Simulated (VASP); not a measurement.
# InP: structure and properties in VASP

How well does r2SCAN reproduce what experiment finds for InP? The cell is relaxed first, and properties follow on it. The steps: full relaxation (r2SCAN), second relaxation, single point with fields (r2SCAN), bands along the symmetry lines (r2SCAN), density of states (r2SCAN), zone-centre phonons (r2SCAN), elastic tensor by finite strains (r2SCAN), optical spectrum (r2SCAN), bands along the symmetry lines (r2SCAN + SOC), band structure (HSE06), band structure (TB-mBJ) and a single point (r2SCAN) with a changed input. Left out of this account: at least 1 further run (core levels: core levels are not valid at this level). The start is a cell from a database of measured crystal structures.

Program: VASP 6.6.1. Level of theory: r2SCAN; plane waves and PAW (In_d, P), in the first sound run; inputs show where later runs differ. Results are calculated unless marked as measured.

The experiments to compare with:

“Effect of the Indentation Load on the Raman Spectra of the InP Crystal” (2022, pmc:9331096) reports for InP, zinc blende (B3), by confocal micro-Raman, 532 nm (undoped (001) wafer, vertical gradient freeze, not indented): Raman mode (TO) 306.9 ± 0.3 cm⁻¹ [TO mode is forbidden in backscattering from a (001) surface, so the line is weak].

### Step 1. The structure

Before any relaxation, the start is as follows. Symmetry: F-43m, No. 216, cubic system. Conventional cell: a = 5.869 Å, b = 5.869 Å, c = 5.869 Å, α = 90.00°, β = 90.00°, γ = 90.00°. In has 4 P at 2.54 Å nearest. Nearest to P lie 4 In at 2.54 Å. Farther neighbours are not listed.

### Step 2. Full relaxation (r2SCAN)

Properties are meant for the cell that this level of theory prefers, so cell and atoms are relaxed first (ISIF = 3) until forces and stress are small; EDIFFG sets the threshold. r2SCAN adds the kinetic-energy density, costs more than a GGA and is run with LASPH.

Contents of INCAR:

```
SYSTEM = InP
PREC = Accurate
ENCUT = 400
EDIFF = 1E-06
NELM = 100
ISMEAR = 0
SIGMA = 0.05
LREAL = .FALSE.
ALGO = Normal
METAGGA = R2SCAN
LASPH = .TRUE.
NBANDS = 15
LORBIT = 11
LWAVE = .FALSE.
LCHARG = .FALSE.
KPAR = 2
IBRION = 2
NSW = 60
ISIF = 3
EDIFFG = -0.01
```

Contents of POSCAR:

```
InP
1.0
    0.0000000000      2.9343500000      2.9343500000
    2.9343500000      0.0000000000      2.9343500000
    2.9343500000      2.9343500000      0.0000000000
In P
1 1
Direct
    0.0000000000      0.0000000000      0.0000000000
    0.2500000000      0.2500000000      0.2500000000
```

Contents of KPOINTS:

```
Automatic mesh
0
Gamma
7 7 7
0 0 0
```

Potentials, in the order of the species: In_d and P (PBE family, release 64).

Started as:

```bash
> mpirun -np 2 vasp_std
```

Log:

```text
[banner, memory and clock lines left out]
running    2 mpi-ranks, on    1 nodes
 distrk:  each k-point on    1 cores,    2 groups
 distr:  one band on    1 cores,    1 groups

 POSCAR found type information on POSCAR InP
 POSCAR found :  2 types and       2 ions
|                                                                             |
|               ----> ADVICE to this user running VASP <----                  |
|                                                                             |
|     You enforced a specific xc type in the INCAR file but a different       |
|     [... a line on the potential file left out ...]
|     I HOPE YOU KNOW WHAT YOU ARE DOING!                                     |
|                                                                             |

 LDA part: xc-table for (None), standard interpolation
 POSCAR, INCAR and KPOINTS ok, starting setup
 FFT: planning ... GRIDC
 FFT: planning ... GRID_SOFT
 FFT: planning ... GRID
 WAVECAR not read
 entering main loop
       N       E                     dE             d eps       ncg     rms          rms(c)
DAV:   1     0.822111394899E+02    0.82211E+02   -0.74595E+03   600   0.115E+03
DAV:   2    -0.284101501630E+02   -0.11062E+03   -0.10624E+03   635   0.287E+02
DAV:   3    -0.356954146612E+02   -0.72853E+01   -0.72436E+01   817   0.785E+01
DAV:   4    -0.358861253327E+02   -0.19071E+00   -0.19067E+00   749   0.134E+01
DAV:   5    -0.358945662728E+02   -0.84409E-02   -0.84407E-02   949   0.229E+00    0.748E+00
DAV:   6    -0.322968486465E+02    0.35977E+01   -0.16808E+00   747   0.302E+01    0.394E+00
DAV:   7    -0.322795557231E+02    0.17293E-01   -0.27504E-01   698   0.412E+00    0.248E+00
DAV:   8    -0.322885248498E+02   -0.89691E-02   -0.17605E-02   803   0.125E+00    0.110E+00
DAV:   9    -0.322899149420E+02   -0.13901E-02   -0.22820E-03   715   0.397E-01    0.976E-02
DAV:  10    -0.322899302626E+02   -0.15321E-04   -0.38720E-04   775   0.218E-01    0.138E-01
DAV:  11    -0.322899605305E+02   -0.30268E-04   -0.38631E-05   884   0.482E-02    0.949E-02
DAV:  12    -0.322899583730E+02    0.21574E-05   -0.35775E-05   719   0.891E-02    0.640E-02
DAV:  13    -0.322899577980E+02    0.57504E-06   -0.25906E-06   817   0.135E-02
   1 F= -.32289958E+02 E0= -.32289958E+02  d E =-.322900E+02
 curvature:   0.00 expect dE= 0.000E+00 dE for cont linesearch  0.000E+00
 trial: gam= 0.00000 g(F)=  0.356E-45 g(S)=  0.124E-01 ort = 0.000E+00 (trialstep = 0.100E+01)
 search vector abs. value=  0.124E-01
 bond charge predicted
       N       E                     dE             d eps       ncg     rms          rms(c)
DAV:   1    -0.324250133875E+02   -0.13506E+00   -0.33828E+00   747   0.388E+01    0.267E+00
DAV:   2    -0.323111893521E+02    0.11382E+00   -0.21725E-01   761   0.107E+01    0.903E-01
DAV:   3    -0.322923603325E+02    0.18829E-01   -0.52443E-02   761   0.525E+00    0.735E-01
DAV:   4    -0.322927628631E+02   -0.40253E-03   -0.33735E-03   614   0.520E-01    0.787E-01
DAV:   5    -0.322922043935E+02    0.55847E-03   -0.66593E-04   677   0.217E-01    0.355E-01
DAV:   6    -0.322918293885E+02    0.37501E-03   -0.65161E-04   783   0.259E-01    0.102E-01
DAV:   7    -0.322918442905E+02   -0.14902E-04   -0.15254E-04   628   0.944E-02    0.690E-02
DAV:   8    -0.322918379353E+02    0.63553E-05   -0.32931E-05   740   0.525E-02    0.196E-02
DAV:   9    -0.322918356105E+02    0.23248E-05   -0.64900E-06   817   0.197E-02    0.337E-02
DAV:  10    -0.322918358906E+02   -0.28009E-06   -0.22571E-07   314   0.452E-03
   2 F= -.32291836E+02 E0= -.32291836E+02  d E =-.187809E-02
 trial-energy change:   -0.001878  1 .order   -0.002264   -0.012384    0.007856
 step:   0.5841(harm=  0.6119)  dis= 0.00000  next Energy=   -32.293497 (dE=-0.354E-02)
 bond charge predicted
       N       E                     dE             d eps       ncg     rms          rms(c)
DAV:   1    -0.323168754757E+02   -0.25040E-01   -0.56234E-01   747   0.151E+01    0.117E+00
DAV:   2    -0.322965901443E+02    0.20285E-01   -0.39487E-02   768   0.487E+00    0.362E-01
DAV:   3    -0.322935300471E+02    0.30601E-02   -0.79716E-03   775   0.210E+00    0.318E-01
DAV:   4    -0.322935811755E+02   -0.51128E-04   -0.49312E-04   614   0.204E-01    0.329E-01
DAV:   5    -0.322935655447E+02    0.15631E-04   -0.60403E-05   841   0.747E-02    0.215E-01
DAV:   6    -0.322934734219E+02    0.92123E-04   -0.21709E-04   811   0.176E-01    0.989E-02
DAV:   7    -0.322934593811E+02    0.14041E-04   -0.13083E-04   716   0.899E-02    0.426E-02
DAV:   8    -0.322934615859E+02   -0.22048E-05   -0.81007E-06   719   0.339E-02    0.258E-02
DAV:   9    -0.322934627960E+02   -0.12102E-05   -0.23927E-06   690   0.197E-02    0.991E-03
DAV:  10    -0.322934634577E+02   -0.66169E-06   -0.67653E-07   347   0.101E-02
   3 F= -.32293463E+02 E0= -.32293463E+02  d E =-.350566E-02
 curvature:  -0.30 expect dE=-0.648E-06 dE for cont linesearch -0.648E-06
 trial: gam=-0.01294 g(F)=  0.149E-43 g(S)=  0.213E-05 ort = 0.162E-03 (trialstep = 0.917E+00)
 search vector abs. value=  0.466E-09
 reached required accuracy - stopping structural energy minimisation
```

Run time: 2.5 min. Hardware: 2 MPI ranks of AMD EPYC 7571, shared host; peak memory 0.26 GiB.

Lines that name or quote the potential files are left out of all logs, and their timing lines are given in words.

From OUTCAR (step 2):

```text
ion  position               nearest neighbor table
   1  0.000  0.000  0.000-   2 2.54   2 2.54   2 2.54   2 2.54
   2  0.250  0.250  0.250-   1 2.54   1 2.54   1 2.54   1 2.54

  LATTYP: Found a face centered cubic cell.
 ALAT       =     5.8687000000

 Subroutine GETGRP returns: Found 24 space group operations
 (whereof 24 operations were pure point group operations)

The static configuration has the point symmetry T_d .

 Found     20 irreducible k-points:

   k-points           NKPTS =     20   k-points in BZ     NKDIM =     20   number of bands    NBANDS=     15

   dimension x,y,z NGX =    28 NGY =   28 NGZ =   28
   dimension x,y,z NGXF=    56 NGYF=   56 NGZF=   56

   ENCUT  =  400.0 eV  29.40 Ry    5.42 a.u.   6.77  6.77  6.77*2*pi/ulx,y,z

   NELECT =      18.0000    total number of electrons

 k-points in reciprocal lattice and weights: Automatic mesh
   0.00000000  0.00000000  0.00000000       0.003
   0.14285714  0.00000000  0.00000000       0.023
   0.28571429  0.00000000  0.00000000       0.023
   0.42857143  0.00000000  0.00000000       0.023
   0.14285714  0.14285714  0.00000000       0.017
   0.28571429  0.14285714  0.00000000       0.070
   0.42857143  0.14285714  0.00000000       0.070
  -0.42857143  0.14285714  0.00000000       0.070
  -0.28571429  0.14285714  0.00000000       0.070
[...]
-0.42857143  0.42857143  0.14285714       0.070
  -0.28571429  0.42857143  0.14285714       0.070

 average (electrostatic) potential at core
       1-101.4369       2 -85.9499

 E-fermi :   5.0719

 k-point     1 :       0.0000    0.0000    0.0000
  band No.  band energies     occupation
    ...
      5      -9.6686      2.00000
      6      -7.0709      2.00000
      7       4.7808      2.00000
      8       4.7808      2.00000
      9       4.7808      2.00000
     10       5.8240      0.00000
     11       9.2198      0.00000
     12       9.2198      0.00000
     13       9.2198      0.00000
     14      13.7924      0.00000
    ...

 k-point     2 :       0.1429    0.0000    0.0000
  band No.  band energies     occupation
    ...
      5      -9.6683      2.00000
      6      -6.8342      2.00000
      7       3.0034      2.00000
      8       4.5473      2.00000
      9       4.5473      2.00000
     10       6.8173      0.00000
     11       9.4574      0.00000
     12       9.5708      0.00000
     13       9.5708      0.00000
     14      13.9305      0.00000
    ...

 k-point     3 :       0.2857    0.0000    0.0000
  band No.  band energies     occupation
    ...
      5      -9.6645      2.00000
      6      -6.1955      2.00000
      7       0.8216      2.00000
      8       4.1217      2.00000
      9       4.1217      2.00000
     10       6.8350      0.00000
     11       9.9841      0.00000
     12       9.9841      0.00000
     13      10.8994      0.00000
     14      13.9714      0.00000
    ...

  Total        0.0054222      0.0054222      0.0054222      0.0000000      0.0000000      0.0000000
  in kB        0.1689476      0.1689476      0.1689476      0.0000000      0.0000000      0.0000000
  external PRESSURE =       0.1689476 kB  Pullay stress =       0.0000000 kB

  energy-cutoff  :      400.00
  volume of cell :       51.42
      direct lattice vectors                 reciprocal lattice vectors
    -0.000000000  2.951451857  2.951451857    -0.169408150  0.169408150  0.169408150
     2.951451857  0.000000000  2.951451857     0.169408150 -0.169408150  0.169408150
     2.951451857  2.951451857 -0.000000000     0.169408150  0.169408150 -0.169408150

 POSITION                                       TOTAL-FORCE (eV/Angst)
 -----------------------------------------------------------------------------------
      0.00000      0.00000     -0.00000        -0.000000     -0.000000     -0.000000
      1.47573      1.47573      1.47573         0.000000      0.000000      0.000000
 -----------------------------------------------------------------------------------
    total drift:                                0.000003      0.000003      0.000003

  FREE ENERGIE OF THE ION-ELECTRON SYSTEM (eV)
  ---------------------------------------------------
  free  energy   TOTEN  =       -32.2934634577 eV

  energy  without entropy=      -32.2934634577  energy(sigma->0) =      -32.29346346

 reached required accuracy - stopping structural energy minimisation

 total charge
# of ion       s       p       d       tot
------------------------------------------
    1        0.816   0.782   9.900  11.498
    2        1.018   1.506   0.000   2.523
--------------------------------------------------
tot          1.833   2.288   9.900  14.021

[... 3 further parts left out ...]
```

The gap is read on the k-mesh alone, so it is an upper bound where the band edges lie off the mesh, and a coarse mesh can show a gap where there is none. The PAW data sets were made with PBE, which is usual practice but a small mismatch for other functionals. The run keeps the 24 symmetry operations of its start, so it cannot find a distortion of lower symmetry.

Relaxation path:

```tsv
step	energy less that of the first step (eV)	largest force (eV/Å)	pressure (GPa)	volume (Å³)
1	0.0000	0.0000	1.31	50.53
2	-0.0019	0.0000	-0.81	52.06
3	-0.0035	0.0000	0.02	51.42
```

```tsv
conventional cell, symmetrised	before	after	change
a (Å)	5.869	5.903	+0.6 %
b (Å)	5.869	5.903	+0.6 %
c (Å)	5.869	5.903	+0.6 %
volume (Å³/atom)	25.27	25.71	+1.8 %
```

Final coordinates:

```xyz
2
Lattice="0.0000 2.9515 2.9515 2.9515 0.0000 2.9515 2.9515 2.9515 0.0000" Properties=species:S:1:pos:R:3 pbc="T T T"
In    0.0000    0.0000    0.0000
P     1.4757    1.4757    1.4757
```

This step gave:

```yaml
electrons: 18
bands: 15
irreducible_k_points: 20
symmetry_operations: 24
free_energy_toten: -32.29 eV
fermi_energy: 5.072 eV
pressure: 0.01689 GPa
metallic_judged_on_the_points_sampled: no
valence_top_at_k: 0, 0, 0
conduction_bottom_at_k: 0, 0, 0
least_direct_gap_at_k: 0, 0, 0
scf_cycles_over_all_ionic_steps: 33
gap_on_the_k_mesh: 1.043 eV
least_direct_gap_on_the_k_mesh: 1.043 eV
```

It ends with forces that vanish by symmetry and a pressure of 0.02 GPa. The volume lies +1.8 % from that of the database's start.

### Step 3. Second relaxation

The basis stayed that of the start cell while the cell moved. A rerun from the cell reached resets it; the error of the finite cutoff stays.

INCAR is that of step 2.

Contents of POSCAR:

```
InP
1.0
    0.0000000000      2.9514518571      2.9514518571
    2.9514518571      0.0000000000      2.9514518571
    2.9514518571      2.9514518571      0.0000000000
In P
1 1
Direct
    0.0000000000      0.0000000000      0.0000000000
    0.2500000000      0.2500000000      0.2500000000
```

KPOINTS is that of step 2.

Started as:

```bash
> mpirun -np 2 vasp_std
```

Log:

```text
[banner, memory and clock lines left out]
running    2 mpi-ranks, on    1 nodes
 distrk:  each k-point on    1 cores,    2 groups
 distr:  one band on    1 cores,    1 groups

 POSCAR found type information on POSCAR InP
 POSCAR found :  2 types and       2 ions
 [... a notice as in an earlier step ...]

 LDA part: xc-table for (None), standard interpolation
 POSCAR, INCAR and KPOINTS ok, starting setup
 FFT: planning ... GRIDC
 FFT: planning ... GRID_SOFT
 FFT: planning ... GRID
 WAVECAR not read
 entering main loop
       N       E                     dE             d eps       ncg     rms          rms(c)
DAV:   1     0.798110430807E+02    0.79811E+02   -0.75718E+03   607   0.114E+03
DAV:   2    -0.286682174181E+02   -0.10848E+03   -0.10409E+03   649   0.289E+02
DAV:   3    -0.357065321611E+02   -0.70383E+01   -0.70108E+01   775   0.779E+01
DAV:   4    -0.358918179457E+02   -0.18529E+00   -0.18525E+00   813   0.136E+01
DAV:   5    -0.359000505760E+02   -0.82326E-02   -0.82325E-02   884   0.231E+00    0.727E+00
DAV:   6    -0.322988855447E+02    0.36012E+01   -0.16854E+00   768   0.299E+01    0.386E+00
DAV:   7    -0.322830636421E+02    0.15822E-01   -0.26786E-01   691   0.411E+00    0.242E+00
DAV:   8    -0.322923509632E+02   -0.92873E-02   -0.17408E-02   775   0.125E+00    0.107E+00
DAV:   9    -0.322938170584E+02   -0.14661E-02   -0.23010E-03   709   0.395E-01    0.111E-01
DAV:  10    -0.322938304156E+02   -0.13357E-04   -0.37242E-04   817   0.212E-01    0.153E-01
DAV:  11    -0.322938624019E+02   -0.31986E-04   -0.38381E-05   834   0.483E-02    0.998E-02
DAV:  12    -0.322938588293E+02    0.35726E-05   -0.46196E-05   761   0.104E-01    0.754E-02
DAV:  13    -0.322938585178E+02    0.31150E-06   -0.25859E-06   789   0.120E-02
   1 F= -.32293859E+02 E0= -.32293859E+02  d E =-.322939E+02
 curvature:   0.00 expect dE= 0.000E+00 dE for cont linesearch  0.000E+00
 trial: gam= 0.00000 g(F)=  0.100E-44 g(S)=  0.397E-04 ort = 0.000E+00 (trialstep = 0.100E+01)
 search vector abs. value=  0.397E-04
 bond charge predicted
       N       E                     dE             d eps       ncg     rms          rms(c)
DAV:   1    -0.322942893689E+02   -0.43054E-03   -0.10661E-02   754   0.211E+00    0.173E-01
DAV:   2    -0.322939085840E+02    0.38078E-03   -0.74273E-04   775   0.654E-01    0.557E-02
DAV:   3    -0.322938476379E+02    0.60946E-04   -0.16136E-04   775   0.297E-01    0.391E-02
DAV:   4    -0.322938489432E+02   -0.13053E-05   -0.10133E-05   649   0.291E-02    0.401E-02
DAV:   5    -0.322938478680E+02    0.10752E-05   -0.54068E-07   328   0.808E-03    0.308E-02
DAV:   6    -0.322938417234E+02    0.61446E-05   -0.59649E-06   792   0.258E-02    0.167E-02
DAV:   7    -0.322938420821E+02   -0.35865E-06   -0.64931E-07   363   0.832E-03
   2 F= -.32293842E+02 E0= -.32293842E+02  d E =0.164357E-04
 trial-energy change:    0.000016  1 .order    0.000000   -0.000040    0.000040
 step:   0.2616(harm=  0.4976)  dis= 0.00000  next Energy=   -32.293863 (dE=-0.490E-05)
 bond charge predicted
       N       E                     dE             d eps       ncg     rms          rms(c)
DAV:   1    -0.322941020755E+02   -0.26035E-03   -0.59264E-03   747   0.156E+00    0.122E-01
DAV:   2    -0.322938896151E+02    0.21246E-03   -0.40668E-04   768   0.484E-01    0.384E-02
DAV:   3    -0.322938585794E+02    0.31036E-04   -0.85872E-05   768   0.216E-01    0.317E-02
DAV:   4    -0.322938589537E+02   -0.37435E-06   -0.54114E-06   600   0.212E-02
   3 F= -.32293859E+02 E0= -.32293859E+02  d E =-.435894E-06
 curvature:  -0.19 expect dE=-0.561E-06 dE for cont linesearch -0.561E-06
 trial: gam=-0.19704 g(F)=  0.439E-44 g(S)=  0.289E-05 ort = 0.107E-04 (trialstep = 0.852E+00)
 search vector abs. value=  0.211E-06
 reached required accuracy - stopping structural energy minimisation
```

The job ended after 2 min (2 MPI ranks; peak memory 0.26 GiB; 3.6 min of CPU time).

OUTCAR, selected parts (step 3):

```text
  LATTYP: Found a face centered cubic cell.
 ALAT       =     5.9029037142

The static configuration has the point symmetry T_d .

 Found     20 irreducible k-points:

   ENCUT  =  400.0 eV  29.40 Ry    5.42 a.u.   6.81  6.81  6.81*2*pi/ulx,y,z

   NELECT =      18.0000    total number of electrons

 E-fermi :   5.0670

 k-point     1 :       0.0000    0.0000    0.0000
  band No.  band energies     occupation
    ...
      5      -9.6710      2.00000
      6      -7.0726      2.00000
      7       4.7764      2.00000
      8       4.7764      2.00000
      9       4.7764      2.00000
     10       5.8160      0.00000
     11       9.2143      0.00000
     12       9.2144      0.00000
     13       9.2144      0.00000
     14      13.7843      0.00000
    ...

 k-point     2 :       0.1429    0.0000    0.0000
  band No.  band energies     occupation
    ...
      5      -9.6707      2.00000
      6      -6.8361      2.00000
      7       2.9986      2.00000
      8       4.5430      2.00000
      9       4.5430      2.00000
     10       6.8101      0.00000
     11       9.4517      0.00000
     12       9.5652      0.00000
     13       9.5652      0.00000
     14      13.9255      0.00000
    ...

  Total        0.0063210      0.0063210      0.0063210      0.0000000      0.0000000      0.0000000
  in kB        0.1968653      0.1968653      0.1968653      0.0000000      0.0000000      0.0000000
  external PRESSURE =       0.1968653 kB  Pullay stress =       0.0000000 kB

  energy-cutoff  :      400.00
  volume of cell :       51.44
      direct lattice vectors                 reciprocal lattice vectors
     0.000000000  2.951888164  2.951888164    -0.169383111  0.169383111  0.169383111
     2.951888164 -0.000000000  2.951888164     0.169383111 -0.169383111  0.169383111
     2.951888164  2.951888164  0.000000000     0.169383111  0.169383111 -0.169383111

 POSITION                                       TOTAL-FORCE (eV/Angst)
 -----------------------------------------------------------------------------------
      0.00000      0.00000      0.00000         0.000000      0.000000      0.000000
      1.47594      1.47594      1.47594        -0.000000     -0.000000     -0.000000
 -----------------------------------------------------------------------------------
    total drift:                                0.000003      0.000003      0.000003

  FREE ENERGIE OF THE ION-ELECTRON SYSTEM (eV)
  ---------------------------------------------------
  free  energy   TOTEN  =       -32.2938589537 eV

  energy  without entropy=      -32.2938589537  energy(sigma->0) =      -32.29385895

 total charge
# of ion       s       p       d       tot
------------------------------------------
    1        0.816   0.782   9.900  11.498
    2        1.018   1.505   0.000   2.523
--------------------------------------------------
tot          1.834   2.287   9.900  14.021

[... 5 parts as in an earlier step ...]

[... 6 further parts left out ...]
```

Little changed from the start: no atom moved by 0.005 Å and no cell edge by 0.1 %.

This step gave:

- Fermi energy: 5.067 eV
- pressure: 0.01969 GPa
- SCF cycles over all ionic steps: 24
- gap on the k-mesh: 1.040 eV
- least direct gap on the k-mesh: 1.040 eV

It ends with forces that vanish by symmetry and a pressure of 0.02 GPa. The volume moved by only 0.04 %, so the volume is settled.

[end of part 1 of 6]

[Lines on the potential files, build, host, timing and source positions are cut from VASP's logs without a mark.]

[Logs are printed without paths, hosts, clocks, repeated set-up lines and the standing remarks that a program may print on its own settings, such as how far it seeks lower states.]

[Hosts, paths, dates, database ids (printed as entryN), source tags and the programs' standing remarks are cut or masked in the printed files.]

[A measured line is paired with the nearest computed mode of its activity, which favours agreement.]

[In band tables of VASP the shares of atoms and orbitals are scaled to a sum of 1 inside the atoms' spheres.]
